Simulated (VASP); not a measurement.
# Al4In3Sb8 (a cell with a defect) in VASP: single point with PBE

Aim: the single point of Al4In3Sb8 (a cell with a defect) with PBE.

Everything below comes from runs of VASP 6.6.1. Logs are shortened: lines on timing, memory, paths and dates and some standing lists are left out, and cuts for length are marked.

## Step 1: The cell of the first run

The cell holds a defect, 15 atoms: a = 9.077 Å, b = 9.077 Å, c = 9.086 Å, α = 119.97°, β = 119.97°, γ = 90.00°.

## Step 2: Single point, PBE

The input, INCAR:

```
SYSTEM = Al4In3Sb8
PREC = Accurate ; ENCUT = 400
EDIFF = 1E-6 ; ISMEAR = 0
SIGMA = 0.1 ; LREAL = .FALSE.
LASPH = .TRUE. ; NELM = 120
ALGO = Normal ; ISIF = 2
LWAVE = .FALSE. ; LCHARG = .TRUE.
GGA = PE ; LELF = .TRUE.
LVHAR = .TRUE. ; NBANDS = 58
GGA_COMPAT = .FALSE.
```

The input, KPOINTS:

```
Automatic mesh
0
G
  4 4 4
  0 0 0
```

The input, POSCAR:

```
Al4In3Sb8
1.0
    9.0766373443      0.0000000000      0.0000000000
    0.0000000000     -9.0766373443      0.0000000000
   -4.5383186722      4.5383186722     -6.4307108720
Al In Sb
4 3 8
Direct
    1.0066172697      0.5165747758      1.0306574393
    0.9976645382      0.9843171944      0.9612271680
    0.5240400956      0.5165746656      1.0306574393
    0.4635616161      0.9843170259      0.9612263905
    1.0114241494      0.3553633447      0.5228476395
    0.5079774816      0.0071932344      0.5159541559
    0.5043110454      0.5017778385      0.5086210631
    0.3513187262      0.1473679755      0.7567101207
    0.3673843723      0.6082032920      0.7588296375
    0.9053920526      0.1473680467      0.7567113647
    0.8914462539      0.6082042445      0.7588308816
    0.8402936843      0.0822004897      0.1805878111
    0.8885876324      0.6324933420      0.2771752665
    0.3671341813      0.1143741654      0.2342686571
    0.3728469504      0.6270037391      0.2456950766
```

Potentials or basis: VASP PAW PBE potentials, release 64 (Al, In_d, Sb).

Run with:

```
$ cat potpaw_PBE.64/Al/POTCAR potpaw_PBE.64/In_d/POTCAR potpaw_PBE.64/Sb/POTCAR > POTCAR
$ mpirun -np 1 vasp_std > vasp.out
```

OUTCAR:

```text
SYSTEM = Al4In3Sb8
   PREC = Accurate
   ENCUT = 400
   EDIFF = 1E-6
   ISMEAR = 0
   LREAL = .FALSE.
   LASPH = .TRUE.
   NELM = 120
   ISIF = 2
   GGA = PE

 ion  position               nearest neighbor table
   1  0.007  0.517  0.031-  13 2.70  11 2.71  15 2.73  10 2.77
   2  0.998  0.984  0.961-  10 2.75  14 2.75  12 2.81  11 2.81
   3  0.524  0.517  0.031-  13 2.70   9 2.71  15 2.73   8 2.77
   4  0.464  0.984  0.961-   8 2.75  14 2.75  12 2.81   9 2.81
   5  0.011  0.355  0.523-  12 2.39   9 2.91  11 2.91   8 3.88  10 3.88
   6  0.508  0.007  0.516-  15 2.82  14 2.89  10 2.96   8 2.96
   7  0.504  0.502  0.509-  14 2.88  11 2.88   9 2.88  15 2.88
   8  0.351  0.147  0.757-   4 2.75   3 2.77   6 2.96   5 3.88
   9  0.367  0.608  0.759-   3 2.71   4 2.81   7 2.88   5 2.91
  10  0.905  0.147  0.757-   2 2.75   1 2.77   6 2.96   5 3.88
  11  0.891  0.608  0.759-   1 2.71   2 2.81   7 2.88   5 2.91
  12  0.840  0.082  0.181-   5 2.39   2 2.81   4 2.81
  13  0.889  0.632  0.277-   1 2.70   3 2.70
  14  0.367  0.114  0.234-   2 2.75   4 2.75   7 2.88   6 2.89
  15  0.373  0.627  0.246-   1 2.73   3 2.73   6 2.82   7 2.88

  LATTYP: Found a body centered tetragonal cell.
 ALAT       =     9.0766373443
 C/A-ratio  =     1.4169808990

  Lattice vectors:

 A1 = (   4.5383186722,   4.5383186721,   6.4307108720)
 A2 = (  -4.5383186721,  -4.5383186722,   6.4307108720)
 A3 = (   4.5383186721,  -4.5383186721,  -6.4307108720)

Analysis of symmetry for initial positions (statically):
=====================================================================
 Subroutine PRICEL returns:
 Original cell was already a primitive cell.

 Routine SETGRP: Setting up the symmetry group for a
 body centered tetragonal supercell.

 Subroutine GETGRP returns: Found  2 space group operations
 (whereof  1 operations were pure point group operations)
 out of a pool of 16 trial point group operations.

The static configuration has the point symmetry C_1 .
 The point group associated with its full space group is C_1h.

Analysis of symmetry for dynamics (positions and initial velocities):
=====================================================================
 Subroutine PRICEL returns:
 Original cell was already a primitive cell.

 Routine SETGRP: Setting up the symmetry group for a
 body centered tetragonal supercell.

 Subroutine GETGRP returns: Found  2 space group operations
 (whereof  1 operations were pure point group operations)
 out of a pool of 16 trial point group operations.

The dynamic configuration has the point symmetry C_1 .
 The point group associated with its full space group is C_1h.

 Subroutine INISYM returns: Found  2 space group operations
 (whereof  1 operations are pure point group operations),
 and found     1 'primitive' translations

----------------------------------------------------------------------------------------

                                     Primitive cell

  volume of cell :     529.7963

  direct lattice vectors                    reciprocal lattice vectors
     9.076637344  0.000000000  0.000000000     0.110172960  0.000000000 -0.077751902
     0.000000000 -9.076637344  0.000000000     0.000000000 -0.110172960 -0.077751902
    -4.538318672  4.538318672 -6.430710872     0.000000000  0.000000000 -0.155503804

  length of vectors
     9.076637344  9.076637344  9.085522278     0.134845984  0.134845984  0.155503804

  position of ions in fractional coordinates (direct lattice)
     0.006617270  0.516574776  0.030657439
     0.997664538  0.984317194  0.961227168
     0.524040096  0.516574666  0.030657439
     0.463561616  0.984317026  0.961226391
     0.011424149  0.355363345  0.522847640
     0.507977482  0.007193234  0.515954156
     0.504311045  0.501777838  0.508621063
     0.351318726  0.147367976  0.756710121
     0.367384372  0.608203292  0.758829637
     0.905392053  0.147368047  0.756711365
     0.891446254  0.608204245  0.758830882
     0.840293684  0.082200490  0.180587811
     0.888587632  0.632493342  0.277175267
     0.367134181  0.114374165  0.234268657
     0.372846950  0.627003739  0.245695077

  ion indices of the primitive-cell ions
   primitive index   ion index
                 1           1
[... 27 lines left out ...]
     0.000000000 -0.027543240 -0.019437975     0.000000000  0.250000000  0.000000000
     0.000000000  0.000000000 -0.038875951     0.000000000  0.000000000  0.250000000

  Length of vectors
     0.033711496  0.033711496  0.038875951

  Shift w.r.t. Gamma in fractional coordinates (k-lattice)
     0.000000000  0.000000000  0.000000000

 Subroutine IBZKPT returns following result:
 ===========================================

 Found     24 irreducible k-points:

 Following reciprocal coordinates:
            Coordinates               Weight
  0.000000  0.000000  0.000000      1.000000
  0.250000  0.000000 -0.000000      4.000000
  0.000000 -0.250000  0.250000      2.000000
  0.000000  0.250000 -0.000000      2.000000
  0.500000  0.000000 -0.000000      2.000000
  0.000000  0.500000  0.500000      1.000000
[... 16 lines left out ...]
  0.500000  0.500000  0.250000      2.000000
  0.000000  0.000000  0.500000      1.000000
   k-points           NKPTS =     24   k-points in BZ     NKDIM =     24   number of bands    NBANDS=     58
   number of dos      NEDOS =    301   number of ions     NIONS =     15
   total plane-waves  NPLWV = 216000
   dimension x,y,z NGX =    60 NGY =   60 NGZ =   60
   dimension x,y,z NGXF=   120 NGYF=  120 NGZF=  120
   ions per type =               4   3   8
   NGX,Y,Z   is equivalent  to a cutoff of  10.99, 10.99, 10.98 a.u.
   NGXF,Y,Z  is equivalent  to a cutoff of  21.98, 21.98, 21.96 a.u.
 SYSTEM =  Al4In3Sb8
   PREC   = accura    normal or accurate (medium, high low for compatibility)
   ISTART =      0    job   : 0-new  1-cont  2-samecut
   ICHARG =      2    charge: 1-file 2-atom 10-const
   ISPIN  =      1    spin polarized calculation?
   LNONCOLLINEAR =      F non collinear calculations
   LSORBIT =      F    spin-orbit coupling
   LASPH  =      T    aspherical Exc in radial PAW
   ENCUT  =  400.0 eV  29.40 Ry    5.42 a.u.  14.80 14.80 14.82*2*pi/ulx,y,z
   NELM   =    120;   NELMIN=  2; NELMDL= -5     # of ELM steps
   EDIFF  = 0.1E-05   stopping-criterion for ELM
   LREAL  =      F    real-space projection
   EDIFFG = 0.1E-04   stopping-criterion for IOM
   NSW    =      0    number of steps for IOM
   IBRION =     -1    ionic relax: 0-MD 1-quasi-New 2-CG
   NFREE  =      0    steps in history (QN), initial steepest desc. (CG)
   ISIF   =      2    stress and relaxation
   ISYM   =      2    0-nonsym 1-usesym 2-fastsym
   POTIM  = 0.5000    time-step for ionic-motion
   TEBEG  =    0.0;   TEEND  =   0.0 temperature during run
   PSTRESS=    0.0 pullay stress
   NELECT =      91.0000    total number of electrons
   NUPDOWN=      -1.0000    fix difference up-down
   EMIN   =  10.00;   EMAX   =-10.00  energy-range for DOS
   EFERMI =   0.00;   METHOD = LEGACY
   ISMEAR =     0;   SIGMA  =   0.10  broadening in eV -4-tet -1-fermi 0-gaus
   EFERMI_NEDOS =   21; number of points for ismear=-14 and -15
   IALGO  =     38    algorithm
   IMIX   =      4    mixing-type and parameters
     AMIX     =   0.40;   BMIX     =  1.00
     AMIX_MAG =   1.60;   BMIX_MAG =  1.00
  volume/ion in A,a.u.               =      35.32       238.35
  Fermi-wavevector in a.u.,A,eV,Ry     =   0.910023  1.719694 11.267551  0.828142
  Thomas-Fermi vector in A             =   2.034136
   LORBIT       =      0    0 simple, 1 ext, 2 COOP (PROOUT), +10 PAW based schemes
   GGA     = PE    functional components
   LHFCALC =     F    Hartree Fock is set to
   AEXX    =    0.0000 exact exchange contribution
   IVDW    =     0    specifies the selected vdW correction
   LEPSILON=     F    determine dielectric tensor
   LRPA    =     F    only Hartree local field effects (RPA)
 non-spin polarized calculation
 Gauss-broadening in eV      SIGMA  =   0.10
  energy-cutoff  :      400.00
  volume of cell :      529.80
 maximum number of plane-waves:      9640
   NGX = 29   NGY = 29   NGZ = 29

 number of electron      91.0000007 magnetization

 Free energy of the ion-electron system (eV)
  ---------------------------------------------------
  ext. energy  EPLUGINS =         0.00000000
  ---------------------------------------------------
  free energy    TOTEN  =       -53.74375657 eV

  energy without entropy =      -53.70733432  energy(sigma->0) =      -53.72554544

 E-fermi :   3.7123     XC(G=0):  -8.2405

 val. band max:        3.6995986051   @ k =   0.5000   0.2500  -0.0000
 cond. band min:       3.7560358502   @ k =   0.0000  -0.2500   0.5000
 fundamental gap:      0.0564372452
 Fermi energy:         3.7123279414

 k-point     1 :       0.0000    0.0000    0.0000
  band No.  band energies     occupation
      1     -11.3467      2.00000
      2     -11.0925      2.00000
      3     -11.0783      2.00000
      4     -10.9780      2.00000
      5     -10.9723      2.00000
      6     -10.4884      2.00000
[... 1429 lines left out ...]
     56       7.5026      0.00000
     57       7.6453      0.00000
 [bands above 57 left out]

------------------------ aborting loop because EDIFF is reached ----------------------------------------

  FORCE on cell =-STRESS in cart. coord.  units (eV):
  Direction    XX          YY          ZZ          XY          YZ          ZX
  --------------------------------------------------------------------------------------
  -------------------------------------------------------------------------------------
  Total       -7.8723233     -6.5767697      5.6913586      0.0000000      2.9649929      0.0000000
  in kB      -23.8069936    -19.8890605     17.2114549      0.0000000      8.9665481      0.0000000
  external PRESSURE =      -8.8281997 kB  Pullay stress =       0.0000000 kB

 VOLUME and BASIS-vectors are now :
 -----------------------------------------------------------------------------
  energy-cutoff  :      400.00
  volume of cell :      529.80
      direct lattice vectors                 reciprocal lattice vectors
     9.076637344  0.000000000  0.000000000     0.110172960  0.000000000 -0.077751902
     0.000000000 -9.076637344  0.000000000     0.000000000 -0.110172960 -0.077751902
    -4.538318672  4.538318672 -6.430710872     0.000000000  0.000000000 -0.155503804

 POSITION                                       TOTAL-FORCE (eV/Angst)
 -----------------------------------------------------------------------------------
     -0.07907     -4.54963     -0.19715        -0.127276      0.095474      0.075563
      4.69308     -4.57194     -6.18137         0.112020      0.104997     -0.278520
      4.61739     -4.54963     -0.19715         0.127276      0.095474      0.075563
     -0.15477     -4.57194     -6.18137        -0.112020      0.104997     -0.278520
     -2.26916     -0.85266     -3.36228        -0.000000     -2.451839     -4.287972
      2.26916      2.27627     -3.31795        -0.000000     -0.275230     -0.212581
      2.26916     -2.24617     -3.27080         0.000000      0.116109      0.154371
     -0.24540      2.09659     -4.86618         0.071888      0.194516      0.082866
     -0.10920     -2.07663     -4.87981         0.123467     -0.255499     -0.023575
      4.78372      2.09659     -4.86619        -0.071888      0.194516      0.082866
      4.64752     -2.07663     -4.87982        -0.123467     -0.255499     -0.023575
      6.80748      0.07346     -1.16131         0.000000      1.967136      4.626952
      6.80748     -4.48300     -1.78243        -0.000000      0.138511     -0.121948
      2.26916      0.02505     -1.50651         0.000000     -0.013287      0.229521
      2.26915     -4.57604     -1.57999        -0.000000      0.239625     -0.101013
 -----------------------------------------------------------------------------------
    total drift:                                0.004216     -0.000093     -0.000696

  FREE ENERGIE OF THE ION-ELECTRON SYSTEM (eV)
  ---------------------------------------------------
  free  energy   TOTEN  =       -53.7437565660 eV

  energy  without entropy=      -53.7073343187  energy(sigma->0) =      -53.72554544
```

Run time: 12 min. Hardware: 1 thread of Intel Xeon Platinum 8488C (Sapphire Rapids), shared host; peak memory 0.74 GiB.

Results:

| Item | Value |
| --- | --- |
| Free energy | -53.7438 eV |
| Pressure | -0.9 GPa |
| Largest force | 5.028 eV/Å |
| Band gap on the k mesh | zero (an odd number of electrons rules out a gap without spin polarisation) |

Forces in eV/Å, atoms in the order of the input:
```
Al  -0.127  0.095  0.076
Al   0.112  0.105 -0.279
Al   0.127  0.095  0.076
Al  -0.112  0.105 -0.279
In   0.000 -2.452 -4.288
In   0.000 -0.275 -0.213
In   0.000  0.116  0.154
Sb   0.072  0.195  0.083
Sb   0.123 -0.255 -0.024
Sb  -0.072  0.195  0.083
Sb  -0.123 -0.255 -0.024
Sb   0.000  1.967  4.627
Sb   0.000  0.139 -0.122
Sb   0.000 -0.013  0.230
Sb   0.000  0.240 -0.101
```

Caveat: spin-orbit coupling is left out, which moves the levels of the heavy elements.
